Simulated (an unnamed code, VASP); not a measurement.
# YSb in two plane-wave programs, part 2 of 2

Aim: how closely do two programs agree when they are given the same cell, functional and k mesh? The cell is taken from a series of VASP runs on this material, whose earlier steps may have relaxed, scaled or displaced it; both programs get it as it stands.

VASP 6.6.1 and the unnamed code.

So far: Set-up; the unnamed code: relaxation of cell and atoms, r2SCAN with rVV10.

**3. VASP: relaxation of cell and atoms, r2SCAN with rVV10**

Level of this step: r2SCAN with rVV10; plane waves and PAW (Sb, Y_sv) (VASP).

The same cell, functional, mesh and smearing now go to VASP, with its own data sets and cutoff.

Lines of VASP's logs that name or quote its potential files are left out.

The input, INCAR:

```
SYSTEM = YSb
PREC = Accurate
ENCUT = 450
EDIFF = 1E-06
NELM = 100
ISMEAR = 1
SIGMA = 0.1
LREAL = .FALSE.
ALGO = Normal
METAGGA = R2SCAN
LUSE_VDW = .TRUE.
IVDW_NL = 2
BPARAM = 11.95
CPARAM = 0.0093
LASPH = .TRUE.
NBANDS = 14
LORBIT = 11
LWAVE = .FALSE.
LCHARG = .FALSE.
KPAR = 2
IBRION = 2
NSW = 50
ISIF = 3
EDIFFG = -0.01
```

The input, POSCAR:

```
YSb
1.0
    0.0000000000      3.0822500000      3.0822500000
    3.0822500000      0.0000000000      3.0822500000
    3.0822500000      3.0822500000      0.0000000000
Sb Y
1 1
Direct
    0.0000000000      0.0000000000      0.0000000000
    0.5000000000      0.5000000000      0.5000000000
```

The input, KPOINTS:

```
Automatic mesh
0
Gamma
8 8 8
0 0 0
```

PAW data sets: Sb and Y_sv (PBE family, release 64).

The run is started by

```bash
$ mpirun -np 2 vasp_std
```

Numbers of over 12 decimals in the logs are rounded to 6 here.

What it wrote:

```text
[banner, memory and clock lines left out]
running    2 mpi-ranks, on    1 nodes
 distrk:  each k-point on    1 cores,    2 groups
 distr:  one band on    1 cores,    1 groups

 POSCAR found type information on POSCAR SbY
 POSCAR found :  2 types and       2 ions
|                                                                             |
|               ----> ADVICE to this user running VASP <----                  |
|                                                                             |
|     You have switched on vdW-DFT.                                           |
|     This routine was written and supplied by Jiri Klimes. We recommend      |
|     that you carefully read and cite the following publications:            |
|       J. Klimes, D.R. Bowler, A. Michelides                                 |
|          J. Phys.: Cond Matt. 22 022201 (2010)                              |
|       J. Klimes, D.R. Bowler, A. Michelides                                 |
|          Phys. Rev. B. 83, 195131 (2011)                                    |
|     and references therein.                                                 |
|                                                                             |

|                                                                             |
|               ----> ADVICE to this user running VASP <----                  |
|                                                                             |
|     You enforced a specific xc type in the INCAR file but a different       |
|     [... a line on the potential file left out ...]
|     I HOPE YOU KNOW WHAT YOU ARE DOING!                                     |
|                                                                             |

 LDA part: xc-table for (None), standard interpolation
 POSCAR, INCAR and KPOINTS ok, starting setup
 FFT: planning ... GRIDC
 FFT: planning ... GRID_SOFT
 FFT: planning ... GRID
 WAVECAR not read
 entering main loop
       N       E                     dE             d eps       ncg     rms          rms(c)
Total rVV10 correction in eV:      0.3761847    20.3187246
Total rVV10 correction in eV:      0.3761847    20.3187246
DAV:   1     0.118365663344E+02    0.11837E+02   -0.66342E+03   820   0.917E+02
DAV:   2    -0.477377198230E+02   -0.59574E+02   -0.56180E+02  1068   0.206E+02
DAV:   3    -0.523712418399E+02   -0.46335E+01   -0.45486E+01  1510   0.382E+01
DAV:   4    -0.524657391420E+02   -0.94497E-01   -0.94447E-01   870   0.582E+00
DAV:   5    -0.524674724294E+02   -0.17333E-02   -0.17332E-02  1174   0.771E-01    0.262E+01
Total rVV10 correction in eV:      0.3737992    20.3187247
Total rVV10 correction in eV:      0.3737992    20.3187247
DAV:   6    -0.484969897277E+02    0.39705E+01   -0.21446E+00  1170   0.994E+00    0.178E+01
Total rVV10 correction in eV:      0.3774192    20.3187247
Total rVV10 correction in eV:      0.3774192    20.3187247
DAV:   7    -0.484880503255E+02    0.89394E-02   -0.14532E+00   944   0.796E+00    0.411E+00
Total rVV10 correction in eV:      0.3763369    20.3187247
Total rVV10 correction in eV:      0.3763369    20.3187247
DAV:   8    -0.484205032833E+02    0.67547E-01   -0.13307E-01   878   0.261E+00    0.158E+00
Total rVV10 correction in eV:      0.3759322    20.3187247
Total rVV10 correction in eV:      0.3759322    20.3187247
DAV:   9    -0.484076187763E+02    0.12885E-01   -0.66351E-02   938   0.163E+00    0.425E-01
Total rVV10 correction in eV:      0.3759973    20.3187247
Total rVV10 correction in eV:      0.3759973    20.3187247
DAV:  10    -0.484075793871E+02    0.39389E-04   -0.23306E-03   980   0.369E-01    0.783E-02
Total rVV10 correction in eV:      0.3759561    20.3187247
Total rVV10 correction in eV:      0.3759561    20.3187247
DAV:  11    -0.484076871774E+02   -0.10779E-03   -0.21638E-04  1024   0.115E-01    0.355E-02
Total rVV10 correction in eV:      0.3759700    20.3187247
Total rVV10 correction in eV:      0.3759700    20.3187247
DAV:  12    -0.484076900339E+02   -0.28565E-05   -0.16403E-05  1026   0.302E-02    0.251E-02
Total rVV10 correction in eV:      0.3759888    20.3187247
Total rVV10 correction in eV:      0.3759888    20.3187247
DAV:  13    -0.484076926772E+02   -0.26432E-05   -0.30486E-06   920   0.156E-02    0.811E-03
Total rVV10 correction in eV:      0.3759839    20.3187247
Total rVV10 correction in eV:      0.3759839    20.3187247
DAV:  14    -0.484076924857E+02    0.19149E-06   -0.12355E-07   406   0.244E-03
Total rVV10 correction in eV:      0.3759804    20.3187247
Total rVV10 correction in eV:      0.3759804    20.3187247
Total rVV10 correction in eV:      0.3759799    20.3187247
Total rVV10 correction in eV:      0.3759799    20.3187247
   1 F= -.48407692E+02 E0= -.48407552E+02  d E =-.484077E+02
 curvature:   0.00 expect dE= 0.000E+00 dE for cont linesearch  0.000E+00
 trial: gam= 0.00000 g(F)=  0.736E-60 g(S)=  0.664E-02 ort = 0.000E+00 (trialstep = 0.100E+01)
 search vector abs. value=  0.664E-02
 bond charge predicted
       N       E                     dE             d eps       ncg     rms          rms(c)
Total rVV10 correction in eV:      0.3759932    20.3187247
Total rVV10 correction in eV:      0.3759932    20.3187247
DAV:   1    -0.484370513908E+02   -0.29359E-01   -0.64681E-01  1004   0.591E+00    0.117E+00
Total rVV10 correction in eV:      0.3785283    20.3187247
Total rVV10 correction in eV:      0.3785283    20.3187247
DAV:   2    -0.484184389499E+02    0.18612E-01   -0.84438E-02  1032   0.215E+00    0.716E-01
Total rVV10 correction in eV:      0.3810569    20.3187247
Total rVV10 correction in eV:      0.3810569    20.3187247
DAV:   3    -0.484082302745E+02    0.10209E-01   -0.55121E-02  1430   0.142E+00    0.848E-01
Total rVV10 correction in eV:      0.3806223    20.3187247
Total rVV10 correction in eV:      0.3806223    20.3187247
DAV:   4    -0.484080561648E+02    0.17411E-03   -0.39406E-03  1378   0.451E-01    0.437E-01
Total rVV10 correction in eV:      0.3811095    20.3187247
Total rVV10 correction in eV:      0.3811095    20.3187247
DAV:   5    -0.484085961413E+02   -0.53998E-03   -0.22063E-03  1346   0.170E-01    0.471E-02
Total rVV10 correction in eV:      0.3811631    20.3187247
Total rVV10 correction in eV:      0.3811631    20.3187247
DAV:   6    -0.484085728770E+02    0.23264E-04   -0.15429E-04   928   0.984E-02    0.621E-02
Total rVV10 correction in eV:      0.3811754    20.3187247
Total rVV10 correction in eV:      0.3811754    20.3187247
DAV:   7    -0.484085838864E+02   -0.11009E-04   -0.13919E-05  1296   0.250E-02    0.312E-02
Total rVV10 correction in eV:      0.3811704    20.3187247
Total rVV10 correction in eV:      0.3811704    20.3187247
DAV:   8    -0.484085822235E+02    0.16629E-05   -0.50145E-06   914   0.193E-02    0.827E-03
Total rVV10 correction in eV:      0.3811772    20.3187247
Total rVV10 correction in eV:      0.3811772    20.3187247
DAV:   9    -0.484085802225E+02    0.20010E-05   -0.15345E-06   902   0.109E-02    0.497E-03
Total rVV10 correction in eV:      0.3811774    20.3187247
Total rVV10 correction in eV:      0.3811774    20.3187247
DAV:  10    -0.484085805034E+02   -0.28090E-06   -0.17925E-07   412   0.315E-03
Total rVV10 correction in eV:      0.3811781    20.3187247
Total rVV10 correction in eV:      0.3811781    20.3187247
Total rVV10 correction in eV:      0.3811776    20.3187247
Total rVV10 correction in eV:      0.3811776    20.3187247
   2 F= -.48408581E+02 E0= -.48408385E+02  d E =-.888018E-03
 trial-energy change:   -0.000888  1 .order   -0.001004   -0.006636    0.004628
 step:   0.5740(harm=  0.5891)  dis= 0.00000  next Energy=   -48.409575 (dE=-0.188E-02)
 bond charge predicted
       N       E                     dE             d eps       ncg     rms          rms(c)
Total rVV10 correction in eV:      0.3811787    20.3187247
Total rVV10 correction in eV:      0.3811787    20.3187247
DAV:   1    -0.484148526079E+02   -0.62724E-02   -0.11878E-01   992   0.252E+00    0.504E-01
Total rVV10 correction in eV:      0.3800759    20.3187247
Total rVV10 correction in eV:      0.3800759    20.3187247
DAV:   2    -0.484113142759E+02    0.35383E-02   -0.14864E-02   986   0.929E-01    0.298E-01
Total rVV10 correction in eV:      0.3790149    20.3187247
Total rVV10 correction in eV:      0.3790149    20.3187247
DAV:   3    -0.484094870600E+02    0.18272E-02   -0.94648E-03  1416   0.592E-01    0.349E-01
Total rVV10 correction in eV:      0.3791820    20.3187247
Total rVV10 correction in eV:      0.3791820    20.3187247
DAV:   4    -0.484094695454E+02    0.17515E-04   -0.61379E-04  1354   0.179E-01    0.186E-01
Total rVV10 correction in eV:      0.3789974    20.3187247
Total rVV10 correction in eV:      0.3789974    20.3187247
DAV:   5    -0.484095790394E+02   -0.10949E-03   -0.37827E-04  1326   0.681E-02    0.211E-02
Total rVV10 correction in eV:      0.3789784    20.3187247
Total rVV10 correction in eV:      0.3789784    20.3187247
DAV:   6    -0.484095776611E+02    0.13783E-05   -0.24556E-05   896   0.395E-02    0.258E-02
Total rVV10 correction in eV:      0.3789712    20.3187247
Total rVV10 correction in eV:      0.3789712    20.3187247
DAV:   7    -0.484095844540E+02   -0.67929E-05   -0.21105E-06  1032   0.999E-03    0.130E-02
Total rVV10 correction in eV:      0.3789746    20.3187247
Total rVV10 correction in eV:      0.3789746    20.3187247
DAV:   8    -0.484095877831E+02   -0.33291E-05   -0.27702E-06   914   0.140E-02    0.620E-03
Total rVV10 correction in eV:      0.3789698    20.3187247
Total rVV10 correction in eV:      0.3789698    20.3187247
DAV:   9    -0.484095876411E+02    0.14203E-06   -0.24917E-07   406   0.429E-03
Total rVV10 correction in eV:      0.3789693    20.3187247
Total rVV10 correction in eV:      0.3789693    20.3187247
Total rVV10 correction in eV:      0.3789695    20.3187247
Total rVV10 correction in eV:      0.3789695    20.3187247
   3 F= -.48409588E+02 E0= -.48409405E+02  d E =-.189516E-02
 curvature:  -0.29 expect dE=-0.438E-07 dE for cont linesearch -0.438E-07
 trial: gam=-0.00471 g(F)=  0.856E-60 g(S)=  0.149E-06 ort = 0.314E-04 (trialstep = 0.915E+00)
 search vector abs. value=  0.103E-09
 reached required accuracy - stopping structural energy minimisation
```

From OUTCAR (step 3):

```text
ion  position               nearest neighbor table
   1  0.000  0.000  0.000-   2 3.08   2 3.08   2 3.08   2 3.08   2 3.08   2 3.08
   2  0.500  0.500  0.500-   1 3.08   1 3.08   1 3.08   1 3.08   1 3.08   1 3.08

  LATTYP: Found a face centered cubic cell.
 ALAT       =     6.1645000000

 Subroutine GETGRP returns: Found 48 space group operations
 (whereof 48 operations were pure point group operations)

The static configuration has the point symmetry O_h .

 Found     29 irreducible k-points:

   k-points           NKPTS =     29   k-points in BZ     NKDIM =     29   number of bands    NBANDS=     14

   dimension x,y,z NGX =    30 NGY =   30 NGZ =   30
   dimension x,y,z NGXF=    60 NGYF=   60 NGZF=   60

   ENCUT  =  450.0 eV  33.07 Ry    5.75 a.u.   7.54  7.54  7.54*2*pi/ulx,y,z

   NELECT =      16.0000    total number of electrons

 k-points in reciprocal lattice and weights: Automatic mesh
   0.00000000  0.00000000  0.00000000       0.002
   0.12500000  0.00000000  0.00000000       0.016
   0.25000000  0.00000000  0.00000000       0.016
   0.37500000  0.00000000  0.00000000       0.016
   0.50000000  0.00000000  0.00000000       0.008
   0.12500000  0.12500000  0.00000000       0.012
   0.25000000  0.12500000  0.00000000       0.047
   0.37500000  0.12500000  0.00000000       0.047
   0.50000000  0.12500000  0.00000000       0.047
[...]
-0.37500000  0.50000000  0.12500000       0.023
  -0.25000000  0.50000000  0.25000000       0.012

 average (electrostatic) potential at core
       1 -91.3924       2 -40.1066

 E-fermi :   5.0433

 k-point     1 :       0.0000    0.0000    0.0000
  band No.  band energies     occupation
      1     -39.3246      2.00000
      2     -18.6237      2.00000
      3     -18.6237      2.00000
      4     -18.6237      2.00000
      5      -5.1729      2.00000
      6       5.7561     -0.00000
      7       5.7561     -0.00000
      8       5.7561     -0.00000
      9       6.4222     -0.00000
     10       6.4222     -0.00000
    ...

 k-point     2 :       0.1250    0.0000    0.0000
  band No.  band energies     occupation
    ...
      4     -18.6243      2.00000
      5      -5.0033      2.00000
      6       4.4271      2.00000
      7       4.8903      2.05260
      8       4.8903      2.05260
      9       6.6720     -0.00000
     10       6.6720     -0.00000
     11       6.9136     -0.00000
     12       8.0021      0.00000
     13       8.0021      0.00000
    ...

 k-point     3 :       0.2500    0.0000    0.0000
  band No.  band energies     occupation
    ...
      4     -18.6257      2.00000
      5      -4.5401      2.00000
      6       2.6984      2.00000
      7       3.9661      2.00000
      8       3.9661      2.00000
      9       7.1931      0.00000
     10       7.1931      0.00000
     11       7.2338      0.00000
     12       9.6602      0.00000
     13       9.6603      0.00000
    ...

  Total        0.0014337      0.0014337      0.0014337      0.0000000      0.0000000      0.0000000
  in kB        0.0387345      0.0387345      0.0387345      0.0000000      0.0000000      0.0000000
  external PRESSURE =       0.0387345 kB  Pullay stress =       0.0000000 kB

  energy-cutoff  :      450.00
  volume of cell :       59.30
      direct lattice vectors                 reciprocal lattice vectors
     0.000000000  3.095174033  3.095174033    -0.161541805  0.161541805  0.161541805
     3.095174033  0.000000000  3.095174033     0.161541805 -0.161541805  0.161541805
     3.095174033  3.095174033  0.000000000     0.161541805  0.161541805 -0.161541805

 POSITION                                       TOTAL-FORCE (eV/Angst)
 -----------------------------------------------------------------------------------
      0.00000      0.00000      0.00000         0.000000      0.000000      0.000000
      3.09517      3.09517      3.09517        -0.000000     -0.000000     -0.000000
 -----------------------------------------------------------------------------------
    total drift:                                0.000000     -0.000000      0.000000

  FREE ENERGIE OF THE ION-ELECTRON SYSTEM (eV)
  ---------------------------------------------------
  free  energy   TOTEN  =       -48.4095876411 eV

  energy  without entropy=      -48.4090384631  energy(sigma->0) =      -48.40940458

 reached required accuracy - stopping structural energy minimisation

 total charge
# of ion       s       p       d       f       tot
--------------------------------------------------
    1        1.092   1.492   0.012   0.000   2.596
    2        2.158   6.312   0.885   0.029   9.384
--------------------------------------------------
tot          3.251   7.803   0.897   0.029  11.980

[... 3 further parts left out ...]
```

CONTCAR:

```
YSb
   1.00000000000000
     0.0000000000000000    3.0951740332840307    3.0951740332840307
     3.0951740332840307    0.0000000000000000    3.0951740332840307
     3.0951740332840307    3.0951740332840307    0.0000000000000000
  Sb              Y
     1     1
Direct
     0.0000000000000000    0.0000000000000000    0.0000000000000000
     0.5000000000000000    0.5000000000000000    0.5000000000000000
```

**4. Differences**

Known differences besides the potentials themselves: VASP keeps PBE cores, the unnamed code makes them for the functional; both relaxations stop at a tolerance, which leaves soft axes loose, and VASP keeps its plane-wave basis; the data sets hold 26 valence electrons in the unnamed code (default PAW (the set named soft_2) files) and 16 in VASP; the cutoff is 500 eV in the unnamed code and 450 eV in VASP; the unnamed code adds a Pulay correction to the stress that steers its cell, VASP none. Total energies have different zeros and are not compared.

Compared:

```
                                         quantity  unnamed  VASP  difference
                                      volume (Å³)   59.11  59.30     -0.33 %
edge a after relaxation, in the typed setting (Å)   4.372  4.377     -0.11 %
```

The walks stopped with -0.01 GPa left in the unnamed code and 0.00 GPa in VASP; each walk ends within a tolerance, so the volume difference is uncertain by about these residues over the bulk modulus, most in soft cells.

**5. Results**

```yaml
difference_in_volume_relaxation_of_cell_and_atoms_r2scan_with_rvv10: -0.33 %
```

In words: The difference in volume is -0.33 % (relaxation of cell and atoms, r2SCAN with rVV10), within the 1.2 % picked in this series as the mark of a large difference, as far as the stopping tolerances let one tell. Such differences can come from data sets, numerical settings and the points named under the comparisons, not from the functional's error against experiment.

[Lines on the potential files, build, host, timing and source positions are cut from VASP's logs without a mark.]

[Logs are printed without paths, hosts, clocks, repeated set-up lines and the standing remarks that a program may print on its own settings, such as how far it seeks lower states.]

[Hosts, paths, dates, database ids (printed as entryN), source tags and the programs' standing remarks are cut or masked in the printed files.]
